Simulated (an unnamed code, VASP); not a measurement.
# AlN: VASP beside the unnamed code, part 2 of 2

Wanted: the spread between two codes on one cell, functional and k mesh. The structure shown comes from an earlier run, which isn't shown and may have moved the atoms alone. Other levels of theory on this material are compared in a session of their own.

VASP 6.6.1 and the unnamed code.

So far: The starting structure; the unnamed code: elastic constants, PBEsol.

### Step 3. VASP: elastic constants, PBEsol

Level of this step: PBEsol; plane waves and PAW (Al, N) (VASP).

The same cell, functional, mesh and smearing now go to VASP, with its own data sets.

Lines of VASP's logs that name or quote its potential files are left out.

INCAR reads:

```
SYSTEM = AlN
PREC = Accurate
ENCUT = 600
EDIFF = 1E-08
NELM = 120
ISMEAR = 0
SIGMA = 0.02
LREAL = .FALSE.
ALGO = Normal
GGA = PS
NBANDS = 14
LORBIT = 11
LWAVE = .FALSE.
LCHARG = .FALSE.
ISIF = 3
IBRION = 6
NFREE = 2
POTIM = 0.015
NSW = 1
LASPH = .TRUE.
GGA_COMPAT = .FALSE.
EFERMI = MIDGAP
KPAR = 2
```

POSCAR reads:

```
AlN
1.0
    3.1138199898      0.0000000000      0.0000000000
   -1.5569099949      2.6966472140      0.0000000000
    0.0000000000      0.0000000000      4.9833474562
Al N
2 2
Direct
    0.3333333334      0.6666666668      0.9990033489
    0.6666666668      0.3333333334      0.4990033489
    0.3333333334      0.6666666668      0.3809966511
    0.6666666668      0.3333333334      0.8809966511
```

KPOINTS reads:

```
Automatic mesh
0
Gamma
9 9 4
0 0 0
```

PAW data sets: Al and N (PBE family, release 64).

The run is started by

```console
> mpirun -np 2 vasp_std
```

Numbers of over 12 decimals in the logs are rounded to 6 here.

Log:

```text
[banner, memory and clock lines left out]
running    2 mpi-ranks, on    1 nodes
 distrk:  each k-point on    1 cores,    2 groups
 distr:  one band on    1 cores,    1 groups

 POSCAR found type information on POSCAR AlN
 POSCAR found :  2 types and       4 ions
|                                                                             |
|               ----> ADVICE to this user running VASP <----                  |
|                                                                             |
|     You enforced a specific xc type in the INCAR file but a different       |
|     [... a line on the potential file left out ...]
|     I HOPE YOU KNOW WHAT YOU ARE DOING!                                     |
|                                                                             |

 LDA part: xc-table for (Slater+PW92), standard interpolation
 POSCAR, INCAR and KPOINTS ok, starting setup
 FFT: planning ... GRIDC
 FFT: planning ... GRID_SOFT
 FFT: planning ... GRID
 WAVECAR not read
 entering main loop
       N       E                     dE             d eps       ncg     rms          rms(c)
DAV:   1     0.516246437529E+02    0.51625E+02   -0.81821E+03  1008   0.116E+03
DAV:   2    -0.313767515027E+02   -0.83001E+02   -0.75681E+02  1388   0.226E+02
DAV:   3    -0.357291140037E+02   -0.43524E+01   -0.43326E+01  1368   0.556E+01
DAV:   4    -0.357616995387E+02   -0.32586E-01   -0.32582E-01  1116   0.526E+00
DAV:   5    -0.357621021280E+02   -0.40259E-03   -0.40257E-03  1398   0.585E-01    0.117E+01
DAV:   6    -0.313597635034E+02    0.44023E+01   -0.11859E+01  1290   0.268E+01    0.420E+00
DAV:   7    -0.313527883660E+02    0.69751E-02   -0.73463E-01  1110   0.620E+00    0.285E+00
DAV:   8    -0.313212420847E+02    0.31546E-01   -0.84684E-02  1194   0.281E+00    0.532E-01
DAV:   9    -0.313154523424E+02    0.57897E-02   -0.18500E-02  1344   0.104E+00    0.248E-01
DAV:  10    -0.313158330686E+02   -0.38073E-03   -0.17115E-03  1206   0.303E-01    0.160E-01
DAV:  11    -0.313157329319E+02    0.10014E-03   -0.20915E-04  1326   0.114E-01    0.343E-02
DAV:  12    -0.313157321515E+02    0.78034E-06   -0.77173E-06  1248   0.260E-02    0.593E-03
DAV:  13    -0.313157317611E+02    0.39044E-06   -0.43663E-06  1338   0.166E-02    0.464E-03
DAV:  14    -0.313157317774E+02   -0.16322E-07   -0.28792E-07  1266   0.449E-03    0.178E-03
DAV:  15    -0.313157318057E+02   -0.28296E-07   -0.35776E-08  1356   0.158E-03    0.186E-04
DAV:  16    -0.313157318015E+02    0.42161E-08   -0.91659E-10   738   0.262E-04
   1 F= -.31315732E+02 E0= -.31315732E+02  d E =0.000000E+00
[... from here on, the cycles between the ionic steps are left out ...]
   2 F= -.31302252E+02 E0= -.31302252E+02  d E =0.000000E+00
  13 F= -.31312032E+02 E0= -.31312032E+02  d E =0.000000E+00
  14 F= -.31313968E+02 E0= -.31313968E+02  d E =0.000000E+00
  15 F= -.31313968E+02 E0= -.31313968E+02  d E =0.000000E+00
  16 F= -.31313329E+02 E0= -.31313329E+02  d E =0.000000E+00
  17 F= -.31313438E+02 E0= -.31313438E+02  d E =0.000000E+00
  18 F= -.31313962E+02 E0= -.31313962E+02  d E =0.000000E+00
  19 F= -.31313962E+02 E0= -.31313962E+02  d E =0.000000E+00
  20 F= -.31313593E+02 E0= -.31313593E+02  d E =0.000000E+00
 Finite differences progress:
  Degree of freedom:  10/ 10
  Displacement:        1/  2
  Total:              19/ 20
 bond charge predicted
       N       E                     dE             d eps       ncg     rms          rms(c)
DAV:   1    -0.313158433340E+02   -0.22501E-02   -0.32725E+00  1204   0.142E+01    0.299E-01
DAV:   2    -0.313143304523E+02    0.15129E-02   -0.22415E-02  1576   0.134E+00    0.139E-01
DAV:   3    -0.313134803501E+02    0.85010E-03   -0.20452E-03  1474   0.441E-01    0.394E-02
DAV:   4    -0.313135032768E+02   -0.22927E-04   -0.47304E-04  1528   0.170E-01    0.252E-02
DAV:   5    -0.313134998013E+02    0.34755E-05   -0.54856E-06  1666   0.230E-02    0.128E-02
DAV:   6    -0.313134992022E+02    0.59903E-06   -0.15641E-06  1384   0.114E-02    0.252E-03
DAV:   7    -0.313134991856E+02    0.16664E-07   -0.14381E-07  1540   0.450E-03    0.111E-03
DAV:   8    -0.313134991824E+02    0.32045E-08   -0.26060E-08  1456   0.145E-03
  21 F= -.31313499E+02 E0= -.31313499E+02  d E =0.000000E+00
 Finite differences progress:
  Degree of freedom:  10/ 10
  Displacement:        2/  2
  Total:              20/ 20
```

From OUTCAR (step 3):

```text
ion  position               nearest neighbor table
   1  0.333  0.667  0.999-   4 1.89   4 1.89   4 1.89   3 1.90   2 3.07   2 3.07   2 3.07   2 3.07
                             2 3.07   2 3.07
   2  0.667  0.333  0.499-   3 1.89   3 1.89   3 1.89   4 1.90   1 3.07   1 3.07   1 3.07   1 3.07
                             1 3.07   1 3.07
   3  0.333  0.667  0.381-   2 1.89   2 1.89   2 1.89   1 1.90
   4  0.667  0.333  0.881-   1 1.89   1 1.89   1 1.89   2 1.90

  LATTYP: Found a hexagonal cell.
 ALAT       =     3.1138199898
 C/A-ratio  =     1.6003967707

 Subroutine GETGRP returns: Found 12 space group operations
 (whereof  6 operations were pure point group operations)

The static configuration has the point symmetry C_3v.
 The point group associated with its full space group is C_6v.

 Found     36 irreducible k-points:

   k-points           NKPTS =     36   k-points in BZ     NKDIM =     36   number of bands    NBANDS=     14

   dimension x,y,z NGX =    28 NGY =   28 NGZ =   40
   dimension x,y,z NGXF=    56 NGYF=   56 NGZF=   80

   ENCUT  =  600.0 eV  44.10 Ry    6.64 a.u.   6.22  6.22  9.95*2*pi/ulx,y,z

   NELECT =      16.0000    total number of electrons

 k-points in reciprocal lattice and weights: Automatic mesh
   0.00000000  0.00000000  0.00000000       0.003
   0.11111111  0.00000000  0.00000000       0.019
   0.22222222  0.00000000  0.00000000       0.019
   0.33333333  0.00000000  0.00000000       0.019
   0.44444444  0.00000000  0.00000000       0.019
   0.11111111  0.11111111  0.00000000       0.019
   0.22222222  0.11111111  0.00000000       0.037
   0.33333333  0.11111111  0.00000000       0.037
   0.44444444  0.11111111  0.00000000       0.019
[...]
0.33333333  0.22222222  0.50000000       0.037
   0.33333333  0.33333333  0.50000000       0.006

 average (electrostatic) potential at core
       1 -71.3668       2 -71.4139       3 -60.0151       4 -60.0205

 E-fermi :   8.0934

 k-point     1 :       0.0000    0.0000    0.0000
  band No.  band energies     occupation
    ...
      4       5.1822      2.00000
      5       5.1822      2.00000
      6       5.8371      2.00000
      7       5.8371      2.00000
      8       6.0267      2.00000
      9      10.1600      0.00000
     10      12.5919      0.00000
     11      16.5227      0.00000
     12      17.0715      0.00000
     13      17.0715      0.00000
    ...

 k-point     2 :       0.1111    0.0000    0.0000
  band No.  band energies     occupation
    ...
      4       4.4687      2.00000
      5       4.9820      2.00000
      6       5.1503      2.00000
      7       5.8100      2.00000
      8       5.9565      2.00000
      9      10.8522      0.00000
     10      13.2021      0.00000
     11      15.8638      0.00000
     12      16.1371      0.00000
     13      17.5216      0.00000
    ...

 k-point     3 :       0.2222    0.0000    0.0000
  band No.  band energies     occupation
    ...
      4       2.9533      2.00000
      5       3.8882      2.00000
      6       4.5717      2.00000
      7       5.6798      2.00000
      8       5.6930      2.00000
      9      11.9568      0.00000
     10      13.6985      0.00000
     11      14.2870      0.00000
     12      15.7722      0.00000
     13      17.7020      0.00000
    ...

[...]
...
      4       3.6320      2.00000
      5       3.8489      2.00000
      6       4.9143      2.00000
      7       5.5734      2.00000
      8       5.7907      2.00000
      9      11.7601      0.00000
     10      14.0393      0.00000
     11      14.8629      0.00000
     12      15.1148      0.00000
     13      17.6742      0.00000
    ...

  Total       -0.1238066     -0.1238066      0.1590019      0.0000000      0.0000000      0.0000000
  in kB       -4.7404063     -4.7404063      6.0879927      0.0000000      0.0000000      0.0000000
  external PRESSURE =      -1.1309400 kB  Pullay stress =       0.0000000 kB

  energy-cutoff  :      600.00
  volume of cell :       41.84
      direct lattice vectors                 reciprocal lattice vectors
     3.113819990  0.000000000  0.000000000     0.321148944  0.185415429  0.000000000
    -1.556909995  2.696647214  0.000000000     0.000000000  0.370830858  0.000000000
     0.000000000  0.000000000  4.983347456     0.000000000  0.000000000  0.200668328

 POSITION                                       TOTAL-FORCE (eV/Angst)
 -----------------------------------------------------------------------------------
      0.00000      1.79776      4.97838        -0.000000      0.000000     -0.103232
      1.55691      0.89888      2.48671        -0.000000      0.000000     -0.093871
      0.00000      1.79776      1.88364         0.000000      0.000000      0.299873
      1.55691      0.89888      4.39031         0.000000      0.000000     -0.102770
 -----------------------------------------------------------------------------------
    total drift:                               -0.000000     -0.000000      0.000428

  FREE ENERGIE OF THE ION-ELECTRON SYSTEM (eV)
  ---------------------------------------------------
  free  energy   TOTEN  =       -31.3134991824 eV

  energy  without entropy=      -31.3134991824  energy(sigma->0) =      -31.31349918

  SYMMETRIZED ELASTIC MODULI (kBar)
 Direction    XX          YY          ZZ          XY          YZ          ZX
 --------------------------------------------------------------------------------
 XX        4537.0406   1023.4866    647.3452      0.0000      0.0000      0.0000
 YY        1023.4866   4537.0406    647.3452     -0.0000      0.0000      0.0000
 ZZ         647.3452    647.3452   4491.4168      0.0000      0.0000      0.0000
 XY           0.0000     -0.0000      0.0000   1756.7770      0.0000      0.0000
 YZ           0.0000      0.0000      0.0000      0.0000   1260.0930      0.0000
 ZX          -0.0000      0.0000      0.0000      0.0000      0.0000   1260.0931
 --------------------------------------------------------------------------------

 Eigenvectors and eigenvalues of the dynamical matrix
 ----------------------------------------------------

   1 f  =   21.440244 THz   134.713025 2PiTHz  715.169551 cm-1    88.669684 meV
             X         Y         Z           dx          dy          dz
      0.000000  1.797765  4.978381     0.000000    0.000000    0.009951
      1.556910  0.898882  2.486707     0.000000    0.000000   -0.009951
      0.000000  1.797765  1.898639    -0.000000   -0.000000   -0.707037
      1.556910  0.898882  4.390312    -0.000000   -0.000000    0.707037

   2 f  =   19.959909 THz   125.411809 2PiTHz  665.790908 cm-1    82.547515 meV
             X         Y         Z           dx          dy          dz
      0.000000  1.797765  4.978381     0.000006   -0.413288   -0.000000
      1.556910  0.898882  2.486707     0.000006   -0.413288    0.000000
      0.000000  1.797765  1.898639    -0.000008    0.573754    0.000000
      1.556910  0.898882  4.390312    -0.000008    0.573754    0.000000

   3 f  =   19.959909 THz   125.411809 2PiTHz  665.790908 cm-1    82.547515 meV
             X         Y         Z           dx          dy          dz
      0.000000  1.797765  4.978381    -0.413288   -0.000006   -0.000000
      1.556910  0.898882  2.486707    -0.413288   -0.000006    0.000000
      0.000000  1.797765  1.898639     0.573754    0.000008    0.000000
      1.556910  0.898882  4.390312     0.573754    0.000008    0.000000

   4 f  =   19.638246 THz   123.390740 2PiTHz  655.061384 cm-1    81.217224 meV
             X         Y         Z           dx          dy          dz
      0.000000  1.797765  4.978381    -0.000002   -0.382648   -0.000000
      1.556910  0.898882  2.486707     0.000002    0.382648    0.000000
      0.000000  1.797765  1.898639    -0.000004   -0.594626    0.000000
      1.556910  0.898882  4.390312     0.000004    0.594626    0.000000

   5 f  =   19.638246 THz   123.390740 2PiTHz  655.061384 cm-1    81.217224 meV
             X         Y         Z           dx          dy          dz
      0.000000  1.797765  4.978381     0.382648   -0.000002    0.000000
      1.556910  0.898882  2.486707    -0.382648    0.000002   -0.000000
      0.000000  1.797765  1.898639     0.594626   -0.000004   -0.000000
      1.556910  0.898882  4.390312    -0.594626    0.000004   -0.000000

   6 f  =   18.252340 THz   114.682836 2PiTHz  608.832535 cm-1    75.485580 meV
             X         Y         Z           dx          dy          dz
      0.000000  1.797765  4.978381    -0.000000   -0.000000    0.413307
      1.556910  0.898882  2.486707     0.000000    0.000000    0.413307
      0.000000  1.797765  1.898639    -0.000000   -0.000000   -0.573740
      1.556910  0.898882  4.390312     0.000000    0.000000   -0.573740

   7 f  =   16.265587 THz   102.199697 2PiTHz  542.561582 cm-1    67.269032 meV
             X         Y         Z           dx          dy          dz
      0.000000  1.797765  4.978381     0.000000    0.000000   -0.707037
      1.556910  0.898882  2.486707    -0.000000   -0.000000    0.707037
      0.000000  1.797765  1.898639     0.000000    0.000000   -0.009951
      1.556910  0.898882  4.390312    -0.000000   -0.000000    0.009951

   8 f  =    7.061406 THz    44.368123 2PiTHz  235.543156 cm-1    29.203616 meV
             X         Y         Z           dx          dy          dz
      0.000000  1.797765  4.978381     0.000062    0.594626    0.000000
      1.556910  0.898882  2.486707    -0.000062   -0.594626   -0.000000
      0.000000  1.797765  1.898639    -0.000040   -0.382648    0.000000
      1.556910  0.898882  4.390312     0.000040    0.382648   -0.000000

   9 f  =    7.061406 THz    44.368123 2PiTHz  235.543156 cm-1    29.203616 meV
             X         Y         Z           dx          dy          dz
      0.000000  1.797765  4.978381     0.594626   -0.000062    0.000000
      1.556910  0.898882  2.486707    -0.594626    0.000062    0.000000
      0.000000  1.797765  1.898639    -0.382648    0.000040    0.000000
      1.556910  0.898882  4.390312     0.382648   -0.000040    0.000000

  10 f/i=    0.000148 THz     0.000930 2PiTHz    0.004935 cm-1     0.000612 meV
             X         Y         Z           dx          dy          dz
      0.000000  1.797765  4.978381    -0.000000    0.000000    0.573740
      1.556910  0.898882  2.486707    -0.000000    0.000000    0.573740
      0.000000  1.797765  1.898639    -0.000000    0.000000    0.413307
      1.556910  0.898882  4.390312    -0.000000    0.000000    0.413307

  11 f/i=    0.000508 THz     0.003194 2PiTHz    0.016956 cm-1     0.002102 meV
             X         Y         Z           dx          dy          dz
      0.000000  1.797765  4.978381    -0.523299   -0.235268   -0.000000
      1.556910  0.898882  2.486707    -0.523299   -0.235268   -0.000000
      0.000000  1.797765  1.898639    -0.376944   -0.169469   -0.000000
      1.556910  0.898882  4.390312    -0.376944   -0.169469   -0.000000

  12 f/i=    0.000508 THz     0.003194 2PiTHz    0.016956 cm-1     0.002102 meV
             X         Y         Z           dx          dy          dz
      0.000000  1.797765  4.978381    -0.235268    0.523299   -0.000000
      1.556910  0.898882  2.486707    -0.235268    0.523299   -0.000000
      0.000000  1.797765  1.898639    -0.169469    0.376944   -0.000000
      1.556910  0.898882  4.390312    -0.169469    0.376944   -0.000000

 ELASTIC MODULI CONTR FROM IONIC RELAXATION (kBar)
 Direction    XX          YY          ZZ          XY          YZ          ZX
 --------------------------------------------------------------------------------
 XX        -733.8150    352.0190    424.1388     -0.0000     -0.0000      0.0000
 YY         352.0190   -733.8150    424.1388      0.0000      0.0000     -0.0000
 ZZ         424.1388    424.1388   -942.3551      0.0000     -0.0000      0.0000
 XY          -0.0000      0.0000      0.0000   -542.9170     -0.0000     -0.0000
 YZ           0.0000      0.0000     -0.0000     -0.0000   -147.9174      0.0000
 ZX           0.0000     -0.0000      0.0000      0.0000      0.0000   -147.9174
 --------------------------------------------------------------------------------

 TOTAL ELASTIC MODULI (kBar)
 Direction    XX          YY          ZZ          XY          YZ          ZX
 --------------------------------------------------------------------------------
 XX        3803.2256   1375.5056   1071.4840     -0.0000     -0.0000      0.0000
 YY        1375.5056   3803.2256   1071.4840      0.0000      0.0000     -0.0000
 ZZ        1071.4840   1071.4840   3549.0617      0.0000     -0.0000      0.0000
 XY          -0.0000      0.0000      0.0000   1213.8600     -0.0000     -0.0000
 YZ           0.0000      0.0000     -0.0000     -0.0000   1112.1756      0.0000
 ZX           0.0000     -0.0000      0.0000      0.0000      0.0000   1112.1757
 --------------------------------------------------------------------------------

 total charge
# of ion       s       p       d       tot
------------------------------------------
    1        0.369   0.442   0.000   0.810
    2        0.369   0.442   0.000   0.810
    3        1.214   2.618   0.000   3.832
    4        1.214   2.618   0.000   3.832
--------------------------------------------------
tot          3.166   6.118   0.000   9.285

[... 1 further part left out ...]
```

Levels, forces or a CONTCAR printed for this step are those of its last displaced cell, not of the structure at rest.

### Step 4. Side by side

Known differences besides the potentials themselves: the cutoff is 420 eV in the unnamed code and 600 eV in VASP; the unnamed code makes its cores anew for this functional, VASP keeps those of its PBE data sets; VASP takes each elastic constant from one size of strain, the unnamed code from those that its log lists. Total energies have different zeros and are not compared.

Both answers:

```
 quantity  unnamed  VASP  difference
C11 (GPa)   378.6  380.3     -0.46 %
C22 (GPa)   378.6  380.3     -0.46 %
C33 (GPa)   352.9  354.9     -0.56 %
C12 (GPa)   136.3  137.6     -0.89 %
C13 (GPa)   106.5  107.2     -0.63 %
C23 (GPa)   106.5  107.2     -0.63 %
C44 (GPa)   111.0  111.2     -0.23 %
C55 (GPa)   111.0  111.2     -0.23 %
C66 (GPa)   121.1  121.4     -0.21 %
```

### Step 5. Summary of results

```json
{
  "difference in C12 (elastic constants, PBEsol)": "-0.89 %"
}
```

The difference in C12 is -0.89 % (elastic constants, PBEsol), within the 5 % picked in this series as the mark of a large difference. 4 further pairs of this series are not shown here. How closely two codes agree says nothing of how well the functional describes the real material.

[Lines on the potential files, build, host, timing and source positions are cut from VASP's logs without a mark.]

[Logs are printed without paths, hosts, clocks, repeated set-up lines and the standing remarks that a program may print on its own settings, such as how far it seeks lower states.]

[Hosts, paths, dates, database ids (printed as entryN), source tags and the programs' standing remarks are cut or masked in the printed files.]

[VASP runs that did not converge can be left out without a line of their own.]
